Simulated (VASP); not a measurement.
**A VASP study of LaFeAsO (optB86b-vdW + U): structure first, properties next**

What structure and properties does optB86b-vdW + U give LaFeAsO, and how near are they to the measured ones? The steps: relaxing cell and atoms (optB86b-vdW + U), second relaxation, single point with fields (optB86b-vdW + U), bands along the symmetry lines (optB86b-vdW + U), total and projected DOS (optB86b-vdW + U), volume scan with optB86b-vdW + U, fit for optB86b-vdW + U, independent-particle dielectric function (optB86b-vdW + U) and ionic relaxation at fixed cell (optB86b-vdW + U), changed input. The start is a cell from a database of measured crystal structures.

Main program and level: VASP 6.6.1; optB86b-vdW, DFT+U (Fe d 5 eV), spin-polarised from a ferromagnetic start; plane waves and PAW (La, Fe, As, O).

**What experiment says.**

For LaOFeAs, tetragonal ZrCuSiAs-type (undoped polycrystalline, 175 K), “Magnetic Order versus superconductivity in the Iron-based layered La(O1-xFx)FeAs systems” (2008, arxiv:0804.0795) gives, by neutron powder diffraction, Rietveld: lattice constant a (a, tetragonal phase) 4.03007 ± 9e-05 Å; lattice constant c (c, tetragonal phase) 8.7368 ± 0.0002 Å.

This is a report of a sequence of runs, with most program output left out.

### Step 1. Set-up

Before any relaxation, the start is as follows. The structure is tetragonal, space group P4/nmm (No. 129). The conventional cell has a = 4.035 Å, b = 4.035 Å, c = 8.741 Å, α = 90.00°, β = 90.00°, γ = 90.00°. Nearest to La lie 4 O at 2.37 Å. Nearest to Fe lie 4 As at 2.41 Å. Nearest to As lie 4 Fe at 2.41 Å. O has 4 La at 2.37 Å nearest. Farther neighbours and most contacts between anions are not listed.

### Step 2. Relaxing cell and atoms (optB86b-vdW + U)

The start need not lie at this functional's minimum. ISIF = 3 frees volume, shape and positions, and EDIFFG sets the threshold on forces and stress at which the search stops. optB86b-vdW pairs nonlocal correlation with a less repulsive exchange of B86b form. LUSE_VDW switches on a nonlocal correlation term for dispersion. A Hubbard U penalises fractional filling of the localised shell, which semilocal functionals favour.

File INCAR:

```
SYSTEM = LaFeAsO
PREC = Accurate
ENCUT = 520
EDIFF = 1E-06
NELM = 150
ISMEAR = 0
SIGMA = 0.05
LREAL = .FALSE.
ALGO = Normal
GGA = MK
AGGAC = 0
LUSE_VDW = .TRUE.
PARAM1 = 0.1234
PARAM2 = 1
LASPH = .TRUE.
NBANDS = 46
ISPIN = 2
MAGMOM = 0 0 3 3 0 0 0 0
LDAU = .TRUE.
LDAUTYPE = 2
LDAUL = -1 2 -1 -1
LDAUU = 0 5 0 0
LDAUJ = 0 0 0 0
LDAUPRINT = 1
LMAXMIX = 6
AMIX = 0.2
BMIX = 1E-04
AMIX_MAG = 0.8
BMIX_MAG = 1E-04
LORBIT = 11
LWAVE = .FALSE.
LCHARG = .FALSE.
KPAR = 4
IBRION = 2
NSW = 60
ISIF = 3
EDIFFG = -0.01
```

File POSCAR:

```
LaFeAsO
1.0
    4.0353300000      0.0000000000      0.0000000000
    0.0000000000      4.0353300000      0.0000000000
    0.0000000000      0.0000000000      8.7409000000
La Fe As O
2 2 2 2
Direct
    0.5000000000      0.0000000000      0.1415400000
    0.0000000000      0.5000000000      0.8584600000
    0.0000000000      0.0000000000      0.5000000000
    0.5000000000      0.5000000000      0.5000000000
    0.5000000000      0.0000000000      0.6512000000
    0.0000000000      0.5000000000      0.3488000000
    0.0000000000      0.0000000000      0.0000000000
    0.5000000000      0.5000000000      0.0000000000
```

File KPOINTS:

```
Automatic mesh
0
Gamma
6 6 3
0 0 0
```

Potentials, in the order of the species: La, Fe, As and O (PBE family, release 64).

Command:

```console
$ mpirun -np 4 vasp_std
```

It took 25 min on 4 MPI ranks of AMD EPYC 9R45, shared host; peak memory 3.1 GiB; 1.6 h of CPU time.

The magnetic state follows from one typed start and may not be the lowest. The k-mesh is coarse for a metal. The PAW data sets were made with PBE, which is usual practice but a small mismatch for other functionals. The run keeps the 16 symmetry operations of its start, so it cannot find a distortion of lower symmetry.

Relaxation path:

```csv
step,energy less that of the first step (eV),largest force (eV/Å),pressure (GPa),volume (Å³)
1,0.0000,2.3348,7.73,142.34
2,-0.4130,1.5170,-5.10,160.77
3,-0.4733,1.2187,-2.14,155.41
4,-0.7039,0.5118,-0.79,154.27
5,-0.7444,0.2952,0.18,153.59
6,-0.7445,0.3301,0.26,153.55
7,-0.7562,0.0916,-0.45,154.14
8,-0.7564,0.0592,-0.54,154.22
9,-0.7590,0.0638,0.15,152.81
10,-0.7591,0.0649,0.05,153.02
11,-0.7596,0.0414,-0.03,153.03
12,-0.7596,0.0388,-0.03,153.04
13,-0.7598,0.0153,0.05,152.94
14,-0.7598,0.0105,0.02,152.92
15,-0.7598,0.0063,0.11,152.87
16,-0.7598,0.0060,0.08,152.90
17,-0.7598,0.0108,-0.04,153.09
18,-0.7598,0.0067,0.01,153.04
```

| conventional cell, symmetrised | before | after | change |
| --- | --- | --- | --- |
| a (Å) | 4.035 | 4.075 | +1.0 % |
| b (Å) | 4.035 | 4.075 | +1.0 % |
| c (Å) | 8.741 | 9.214 | +5.4 % |
| volume (Å³/atom) | 17.79 | 19.13 | +7.5 % |

The atoms that moved most (Å, as changes of fractional coordinates times the final cell):

```
atom     dx     dy      dz  length
 As6  0.000  0.000  -0.220   0.220
 As5  0.000  0.000   0.220   0.220
 La2  0.000  0.000   0.087   0.087
 La1  0.000  0.000  -0.087   0.087
```

Final coordinates:

```
La Fe As O
1.0
     4.07540    0.00000    0.00000
     0.00000    4.07540    0.00000
     0.00000    0.00000    9.21432
La Fe As O
2 2 2 2
Direct
  0.50000 0.00000 0.13207
  0.00000 0.50000 0.86793
  0.00000 0.00000 0.50000
  0.50000 0.50000 0.50000
  0.50000 0.00000 0.67503
  0.00000 0.50000 0.32497
  0.00000 0.00000 0.00000
  0.50000 0.50000 0.00000
```

This step gave:

```
electrons                                         : 60
bands                                             : 46
irreducible k-points                              : 20
symmetry operations                               : 16
free energy (TOTEN)                               : -39.09 eV
energy at zero smearing                           : -39.09 eV
Fermi energy                                      : 6.221 eV
pressure                                          : 0.01355 GPa
moment of the cell, from the last line of the log : 7.509 μB
metallic                                          : yes
SCF cycles over all ionic steps                   : 169
```

Spin moment in the PAW sphere by atom:

```csv
atom,spin moment in the PAW sphere (μB)
La1,0.01
La2,0.01
Fe3,3.58
Fe4,3.58
As5,0.01
As6,0.01
O7,0.01
O8,0.01
```

It ends with a largest force of 0.007 eV/Å and a pressure of 0.01 GPa. The volume lies +7.5 % from that of the database's start.

### Step 3. Second relaxation

The basis stayed that of the start cell while the cell moved. A rerun from the cell reached resets it; the error of the finite cutoff stays.

INCAR is that of step 2.

File POSCAR:

```
LaFeAsO
1.0
    4.0753991205      0.0000000000      0.0000000000
    0.0000000000      4.0753991205      0.0000000000
    0.0000000000      0.0000000000      9.2143177389
La Fe As O
2 2 2 2
Direct
    0.5000000000      0.0000000000      0.1320704052
    0.0000000000      0.5000000000      0.8679295948
    0.0000000000      0.0000000000      0.5000000000
    0.5000000000      0.5000000000      0.5000000000
    0.5000000000      0.0000000000      0.6750326243
    0.0000000000      0.5000000000      0.3249673757
    0.0000000000      0.0000000000      0.0000000000
    0.5000000000      0.5000000000      0.0000000000
```

KPOINTS is that of step 2.

Command:

```console
$ mpirun -np 4 vasp_std
```

The job ended after 7.2 min (4 MPI ranks; peak memory 3.1 GiB).

Little changed from the start: no atom moved by 0.005 Å and no cell edge by 0.1 %.

Numbers from this step:

```
free energy (TOTEN)             : -39.10 eV
energy at zero smearing         : -39.10 eV
Fermi energy                    : 6.215 eV
pressure                        : -0.004370 GPa
SCF cycles over all ionic steps : 49
```

It ends with a largest force of 0.003 eV/Å and a pressure of 0.00 GPa. The volume moved by only 0.08 %, so the volume is settled.

### Step 4. Single point with fields (optB86b-vdW + U)

The relaxed cell gets a fresh self-consistent run, on a basis set for its own volume, to fix the density and to check the remaining stress.

Edit INCAR of step 3 so:

```diff
@@ -31,7 +31,5 @@
 LWAVE = .FALSE.
-LCHARG = .FALSE.
-KPAR = 4
-IBRION = 2
-NSW = 60
-ISIF = 3
-EDIFFG = -0.01
+LCHARG = .TRUE.
+ISIF = 2
+LELF = .TRUE.
+LVHAR = .TRUE.
```

File POSCAR:

```
LaFeAsO
1.0
    4.0754417468      0.0000000000      0.0000000000
    0.0000000000      4.0754417468      0.0000000000
    0.0000000000      0.0000000000      9.2213156343
La Fe As O
2 2 2 2
Direct
    0.5000000000      0.0000000000      0.1319873081
    0.0000000000      0.5000000000      0.8680126919
    0.0000000000      0.0000000000      0.5000000000
    0.5000000000      0.5000000000      0.5000000000
    0.5000000000      0.0000000000      0.6750568421
    0.0000000000      0.5000000000      0.3249431579
    0.0000000000      0.0000000000      0.0000000000
    0.5000000000      0.5000000000      0.0000000000
```

KPOINTS is that of step 3.

Command:

```console
$ mpirun -np 4 vasp_std
```

The job ended after 2.5 min (4 MPI ranks; peak memory 1.4 GiB; 9.7 min of CPU time).

With spin, VASP writes an ELF for each channel.

This step gave:

| Item | Value |
| --- | --- |
| SCF cycles | 26 |
| bands | 48 |
| pressure | 0.004978 GPa |
| moment of the cell, from the last line of the log | 7.508 μB |

Valence electrons inside each PAW sphere by angular momentum. Sphere charges, by row:

| atom | s (e) | p (e) | d (e) | f (e) | tot (e) |
| --- | --- | --- | --- | --- | --- |
| La1 | 2.008 | 5.676 | 0.652 | 0.238 | 8.574 |
| La2 | 2.008 | 5.676 | 0.652 | 0.238 | 8.574 |
| Fe3 | 0.372 | 0.381 | 6.054 | 0 | 6.806 |
| Fe4 | 0.372 | 0.381 | 6.054 | 0 | 6.806 |
| As5 | 1.212 | 1.598 | 0.021 | 0 | 2.832 |
| As6 | 1.212 | 1.598 | 0.021 | 0 | 2.832 |
| O7 | 1.565 | 3.462 | 0 | 0 | 5.027 |
| O8 | 1.565 | 3.462 | 0 | 0 | 5.027 |

Spin density in the ac plane at fractional y = 0.000, with atoms of La and Fe and As and O within 0.2 Å of it.

Values in e/Å³, 24 rows by 14 columns, each cell a mean:
```
0.0 0.0 0.0 0.0 0.0 0.0 0.0 0.0 0.0 0.0 0.0 0.0 0.0 0.0
0.0 0.0 0.0 0.0 0.0 0.0 0.0 0.0 0.0 0.0 0.0 0.0 0.0 0.0
0.0 0.0 0.0 0.0 0.0 0.0 0.0 0.0 0.0 0.0 0.0 0.0 0.0 0.0
0.0 0.0 0.0 0.0 0.0 0.0 0.0 0.0 0.0 0.0 0.0 0.0 0.0 0.0
0.0 0.0 0.0 0.0 0.0 0.0 0.0 0.0 0.0 0.0 0.0 0.0 0.0 0.0
0.0 0.0 0.0 0.0 0.0 0.0 0.0 0.0 0.0 0.0 0.0 0.0 0.0 0.0
0.0 0.0 0.0 0.0 0.0 0.0 0.0 0.0 0.0 0.0 0.0 0.0 0.0 0.0
0.0 0.0 0.0 0.0 0.0 0.0 0.0 0.0 0.0 0.0 0.0 0.0 0.0 0.0
0.1 0.0 0.0 0.0 0.0 0.0 0.0 0.0 0.0 0.0 0.0 0.0 0.0 0.0
0.4 0.3 0.1 0.0 0.0 0.0 0.0 0.0 0.0 0.0 0.0 0.0 0.2 0.3
2.4 1.6 0.5 0.1 0.0 0.0 0.0 0.0 0.0 0.0 0.0 0.2 0.9 1.9
4.6 3.2 1.1 0.2 0.0 0.0 0.0 0.0 0.0 0.0 0.1 0.4 1.8 3.7
3.7 2.5 0.8 0.2 0.0 0.0 0.0 0.0 0.0 0.0 0.1 0.3 1.4 2.9
1.1 0.8 0.2 0.1 0.0 0.0 0.0 0.0 0.0 0.0 0.0 0.1 0.4 0.9
0.1 0.1 0.1 0.0 0.0 0.0 0.0 0.0 0.0 0.0 0.0 0.0 0.1 0.1
0.0 0.0 0.0 0.0 0.0 0.0 0.0 0.0 0.0 0.0 0.0 0.0 0.0 0.0
0.0 0.0 0.0 0.0 0.0 0.0 0.0 0.0 0.0 0.0 0.0 0.0 0.0 0.0
0.0 0.0 0.0 0.0 0.0 0.0 0.0 0.0 0.0 0.0 0.0 0.0 0.0 0.0
0.0 0.0 0.0 0.0 0.0 0.0 0.0 0.0 0.0 0.0 0.0 0.0 0.0 0.0
0.0 0.0 0.0 0.0 0.0 0.0 0.0 0.0 0.0 0.0 0.0 0.0 0.0 0.0
0.0 0.0 0.0 0.0 0.0 0.0 0.0 0.0 0.0 0.0 0.0 0.0 0.0 0.0
0.0 0.0 0.0 0.0 0.0 0.0 0.0 0.0 0.0 0.0 0.0 0.0 0.0 0.0
0.0 0.0 0.0 0.0 0.0 0.0 0.0 0.0 0.0 0.0 0.0 0.0 0.0 0.0
0.0 0.0 0.0 0.0 0.0 0.0 0.0 0.0 0.0 0.0 0.0 0.0 0.0 0.0
```
Columns run along a (4.1 Å), rows up along c (9.2 Å). Atoms in or near the plane, at fractional coordinates: La at (0.50, 0.13), Fe at (0.00, 0.50), As at (0.50, 0.68), O at (0.00, 0.00).

ELF of up spins in the ac plane at fractional y = 0.000, with atoms of La and Fe and As and O within 0.2 Å of it. It is the smooth field of the valence electrons, not physical close to the nuclei.

Ten even steps from '_' (0.00) to '@' (0.89), each cell a mean:
```
##%%%%**::__________--##@@%%
@@%%##++..__________::++%%%%
++==--..____......____..--++
....__..::==****++==....__..
____::==##%%@@@@@@%%**--..__
....==##@@@@@@@@@@@@%%##--..
..--**%%@@@@%%##%%@@@@%%++::
::--**%%@@%%++==**%%%%##++::
::::==##%%%%****##%%%%**--::
::::::==##%%%%%%%%%%**--::::
____..::==**######++--::..__
____..::::--======--..::____
____..::....::::......::..__
....::::......__......::::..
::::::......______....::::::
::::::..____________....::::
::....________..________....
....____::==****++--..____..
______::##@@@@@@@@%%++..____
____..++@@@@%%##%%@@%%==____
::....++@@@@++--##@@%%==..::
##**::--%%@@%%##%%@@**::==##
%%@@##--==%%@@@@@@##--==%%@@
==##%%++..--**##++::::##@@**
```
Columns run along a (4.1 Å), rows up along c (9.2 Å). Atoms in or near the plane, at fractional coordinates: La at (0.50, 0.13), Fe at (0.00, 0.50), As at (0.50, 0.68), O at (0.00, 0.00).

Electrostatic potential energy in the ac plane at fractional y = 0.000, with atoms of La and Fe and As and O within 0.2 Å of it. With pseudopotentials it is smooth inside the atoms' cores, unlike the true potential.

Values in eV, 24 rows by 14 columns, each cell a mean:
```
-50 -40  -6   1   1   0  -2  -2  -1   0   2   1 -18 -45
-10  -4   2   3   3   2   2   2   2   3   3   3   0  -6
  2   2   3   3   3   3   3   3   3   3   3   3   3   2
  2   2   3   3   3   3   3   3   3   3   3   3   2   2
  2   2   2   2   2   0  -1  -2  -1   1   2   2   2   2
  3   3   2   1  -3 -11 -24 -27 -20  -9  -1   1   2   3
  3   3   2  -1 -15 -37 -39 -35 -42 -32  -7   0   2   3
  2   2   1  -2 -24 -43 -23 -10 -35 -42 -12  -1   2   2
 -1  -1   0  -2 -17 -39 -39 -34 -42 -34  -8  -2   0  -1
-13 -11  -5  -3  -5 -14 -28 -30 -23 -11  -3  -3  -7 -11
-26 -23 -14  -6  -2  -1  -3  -4  -2  -1  -3  -8 -18 -24
-32 -28 -19 -10  -1   1   2   2   2   1  -4 -12 -23 -29
-30 -26 -18  -8  -1   2   3   3   3   1  -3 -11 -21 -28
-20 -17 -10  -3   1   2   3   3   3   2   0  -5 -13 -18
 -6  -4  -1   0   2   2   3   3   3   2   1   0  -3  -5
  1   1   2   2   2   2   1   1   2   2   2   2   2   1
  3   3   2   2   0  -1  -2  -2  -1   0   1   2   3   3
  3   2   1   0  -4  -7 -10 -11  -9  -6  -2   0   2   3
  2   2  -1  -4 -13 -25 -41 -45 -35 -21  -9  -3   0   2
  2   1  -3  -9 -30 -60 -75 -75 -72 -52 -19  -7  -1   1
  2   1  -3 -12 -43 -71 -75 -75 -75 -67 -26  -9  -1   2
  0   0  -2  -9 -33 -63 -75 -75 -73 -56 -20  -7  -1   0
-34 -21  -3  -4 -14 -29 -49 -54 -42 -24  -9  -3  -8 -26
-49 -50 -12  -1  -3  -7 -12 -13 -10  -6  -2  -1 -28 -51
```
Columns run along a (4.1 Å; values clipped at the 3rd and 97th percentile), rows up along c (9.2 Å). Atoms in or near the plane, at fractional coordinates: La at (0.50, 0.13), Fe at (0.00, 0.50), As at (0.50, 0.68), O at (0.00, 0.00).

In this run the pressure is 0.00 GPa, small enough to go on.

### Step 5. Bands along the symmetry lines (optB86b-vdW + U)

The mesh alone shows little of the dispersion and can miss band extrema, so KPOINTS_OPT adds a path through the symmetry points after the self-consistent cycle.

Edit INCAR of step 4 so:

```diff
@@ -15,5 +15,5 @@
 LASPH = .TRUE.
-NBANDS = 46
+NBANDS = 59
 ISPIN = 2
-MAGMOM = 0 0 3 3 0 0 0 0
+MAGMOM = 0.015 0.015 3.584 3.584 0.013 0.013 0.007 0.007
 LDAU = .TRUE.
@@ -31,5 +31,3 @@
 LWAVE = .FALSE.
-LCHARG = .TRUE.
-ISIF = 2
-LELF = .TRUE.
-LVHAR = .TRUE.
+LCHARG = .FALSE.
+KPAR = 4
```

POSCAR is that of step 4.

KPOINTS is that of step 4.

File KPOINTS_OPT:

```
Line mode
12
Line-mode
Reciprocal
  0.00000000   0.00000000   0.00000000 GAMMA
  0.00000000   0.50000000   0.00000000 X

  0.00000000   0.50000000   0.00000000 X
  0.50000000   0.50000000   0.00000000 M

  0.50000000   0.50000000   0.00000000 M
  0.00000000   0.00000000   0.00000000 GAMMA

  0.00000000   0.00000000   0.00000000 GAMMA
  0.00000000   0.00000000   0.50000000 Z

  0.00000000   0.00000000   0.50000000 Z
  0.00000000   0.50000000   0.50000000 R

  0.00000000   0.50000000   0.50000000 R
  0.50000000   0.50000000   0.50000000 A

  0.50000000   0.50000000   0.50000000 A
  0.00000000   0.00000000   0.50000000 Z

  0.00000000   0.50000000   0.00000000 X
  0.00000000   0.50000000   0.50000000 R

  0.50000000   0.50000000   0.00000000 M
  0.50000000   0.50000000   0.50000000 A
```

Command:

```console
$ mpirun -np 4 vasp_std
```

It took 7.8 min on 4 MPI ranks; peak memory 3.2 GiB; 31 min of CPU time.

Spin-orbit coupling is off here; with elements this heavy it splits and shifts levels by tenths of an eV or more.

This step gave:

* SCF cycles: 27
* bands: 59
* pressure: 0.01002 GPa

Spin up. Electronic bands along the path, in eV, zero at the Fermi level; # counts the bands kept:

| point | #19 | #20 | #21 | #22 | #23 | #24 | #25 | #26 |
| --- | --- | --- | --- | --- | --- | --- | --- | --- |
| Γ | -1.43 | -0.22 | 0.39 | 0.39 | 1.66 | 1.95 | 2.24 | 2.30 |
| 0.45 of the way | -1.06 | -1.04 | -0.51 | 0.27 | 2.03 | 2.43 | 2.77 | 2.89 |
| X | -1.19 | -1.19 | -0.28 | -0.28 | 2.32 | 2.32 | 2.53 | 2.53 |
| 0.45 of the way | -1.63 | -1.63 | -1.24 | -1.24 | 2.07 | 2.07 | 2.87 | 2.87 |
| M | -2.59 | -2.59 | -2.26 | -2.26 | 2.04 | 2.04 | 2.63 | 2.63 |
| 0.55 of the way | -2.33 | -1.22 | -0.83 | -0.80 | 2.39 | 2.51 | 2.69 | 2.92 |
| Γ | -1.43 | -0.22 | 0.39 | 0.39 | 1.66 | 1.95 | 2.24 | 2.30 |
| 0.45 of the way | -1.38 | -0.53 | 0.34 | 0.34 | 1.70 | 1.96 | 2.23 | 2.48 |
| Z | -1.31 | -0.99 | 0.26 | 0.26 | 1.79 | 2.00 | 2.11 | 2.71 |
| 0.45 of the way | -0.91 | -0.77 | -0.64 | 0.10 | 2.10 | 2.34 | 2.83 | 2.85 |
| R | -1.04 | -1.04 | -0.26 | -0.26 | 2.30 | 2.30 | 2.56 | 2.56 |
| 0.55 of the way | -2.03 | -2.03 | -1.54 | -1.54 | 2.34 | 2.34 | 2.90 | 2.90 |
| A | -2.67 | -2.67 | -2.06 | -2.06 | 2.22 | 2.22 | 2.87 | 2.87 |
| 0.55 of the way | -2.19 | -1.26 | -0.70 | -0.51 | 2.18 | 2.55 | 2.81 | 2.87 |
| Z | -1.31 | -0.99 | 0.26 | 0.26 | 1.79 | 2.00 | 2.11 | 2.71 |
| jump to X | -1.19 | -1.19 | -0.28 | -0.28 | 2.32 | 2.32 | 2.53 | 2.53 |
| 0.45 of the way | -1.13 | -1.13 | -0.27 | -0.27 | 2.31 | 2.31 | 2.54 | 2.54 |
| R | -1.04 | -1.04 | -0.26 | -0.26 | 2.30 | 2.30 | 2.56 | 2.56 |
| jump to M | -2.59 | -2.59 | -2.26 | -2.26 | 2.04 | 2.04 | 2.63 | 2.63 |
| 0.45 of the way | -2.61 | -2.61 | -2.17 | -2.17 | 2.11 | 2.11 | 2.70 | 2.70 |
| A | -2.67 | -2.67 | -2.06 | -2.06 | 2.22 | 2.22 | 2.87 | 2.87 |

Of the projections kept (La, Fe, As, O), the largest for each band there; the rest of the weight can lie on other orbitals:

```
point      #19      #20      #21      #22      #23      #24      #25      #26
    Γ  As 0.60  As 0.51  As 0.63  As 0.63  La 0.70  Fe 0.43  As 0.55  La 0.87
    X  As 0.52  As 0.52  As 0.60  As 0.60  La 0.80  La 0.80  La 0.77  La 0.77
    M   O 0.54   O 0.54  As 0.51  As 0.51  La 0.49  La 0.49  La 0.82  La 0.82
    Γ  As 0.60  As 0.51  As 0.63  As 0.63  La 0.70  Fe 0.43  As 0.55  La 0.87
    Z  As 0.52  As 0.59  As 0.65  As 0.65  La 0.88  Fe 0.41  La 0.68  As 0.54
    R  As 0.54  As 0.54  As 0.60  As 0.60  La 0.80  La 0.80  La 0.81  La 0.81
```

Spin down. The electronic bands at the labelled points (eV, zero at the Fermi level; # counts the bands kept):

```
          point    #11    #12    #13    #14    #15    #16   #17   #18
              Γ  -1.57  -1.52  -1.52  -1.39   0.64   0.78  1.00  1.79
0.45 of the way  -2.27  -1.52  -1.40  -0.88   0.67   1.10  1.30  1.72
              X  -2.01  -2.01  -0.94  -0.94   0.91   0.91  1.64  1.64
0.45 of the way  -1.84  -1.84  -1.59  -1.59   0.28   0.28  1.65  1.65
              M  -2.07  -2.07  -1.93  -1.93  -0.25  -0.25  1.77  1.77
0.55 of the way  -2.05  -1.91  -1.49  -1.41   0.45   0.85  1.49  1.71
              Γ  -1.57  -1.52  -1.52  -1.39   0.64   0.78  1.00  1.79
0.45 of the way  -1.64  -1.45  -1.45  -1.39   0.53   0.85  1.01  1.79
              Z  -1.69  -1.40  -1.40  -1.39   0.42   0.97  1.02  1.79
0.45 of the way  -2.06  -1.53  -1.47  -0.79   0.60   1.05  1.33  1.70
              R  -1.92  -1.92  -0.97  -0.97   0.87   0.87  1.66  1.66
0.55 of the way  -2.00  -2.00  -1.76  -1.76   0.19   0.19  1.67  1.67
              A  -1.93  -1.93  -1.92  -1.92  -0.30  -0.30  1.77  1.77
0.55 of the way  -2.00  -1.88  -1.39  -1.29   0.45   0.87  1.49  1.66
              Z  -1.69  -1.40  -1.40  -1.39   0.42   0.97  1.02  1.79
      jump to X  -2.01  -2.01  -0.94  -0.94   0.91   0.91  1.64  1.64
0.45 of the way  -1.97  -1.97  -0.95  -0.95   0.90   0.90  1.65  1.65
              R  -1.92  -1.92  -0.97  -0.97   0.87   0.87  1.66  1.66
      jump to M  -2.07  -2.07  -1.93  -1.93  -0.25  -0.25  1.77  1.77
0.45 of the way  -2.00  -2.00  -1.93  -1.93  -0.27  -0.27  1.77  1.77
              A  -1.93  -1.93  -1.92  -1.92  -0.30  -0.30  1.77  1.77
```

Of the projections kept (La, Fe, As, O), the largest for each band there; the rest of the weight can lie on other orbitals:

| point | #11 | #12 | #13 | #14 | #15 | #16 | #17 | #18 |
| --- | --- | --- | --- | --- | --- | --- | --- | --- |
| Γ | Fe 0.48 | As 0.62 | As 0.62 | Fe 1.00 | Fe 0.34 | Fe 0.78 | Fe 0.89 | Fe 0.96 |
| X | As 0.50 | As 0.50 | Fe 0.55 | Fe 0.55 | Fe 0.86 | Fe 0.86 | Fe 0.84 | Fe 0.84 |
| M | As 0.54 | As 0.54 | Fe 0.85 | Fe 0.85 | Fe 0.84 | Fe 0.84 | Fe 0.99 | Fe 0.99 |
| Γ | Fe 0.48 | As 0.62 | As 0.62 | Fe 1.00 | Fe 0.34 | Fe 0.78 | Fe 0.89 | Fe 0.96 |
| Z | Fe 0.51 | As 0.54 | As 0.54 | Fe 1.00 | Fe 0.55 | Fe 0.85 | Fe 0.84 | Fe 0.96 |
| R | As 0.52 | As 0.52 | Fe 0.55 | Fe 0.55 | Fe 0.87 | Fe 0.87 | Fe 0.86 | Fe 0.86 |

There is no gap at this level.

(Continued in part 2 of 2.)

[Lines on the potential files, build, host, timing and source positions are cut from VASP's logs without a mark.]

[Logs are printed without paths, hosts, clocks, repeated set-up lines and the standing remarks that a program may print on its own settings, such as how far it seeks lower states.]

[Hosts, paths, dates, database ids (printed as entryN), source tags and the programs' standing remarks are cut or masked in the printed files.]

[A measured line is paired with the nearest computed mode of its activity, which favours agreement.]

[In band tables of VASP the shares of atoms and orbitals are scaled to a sum of 1 inside the atoms' spheres.]
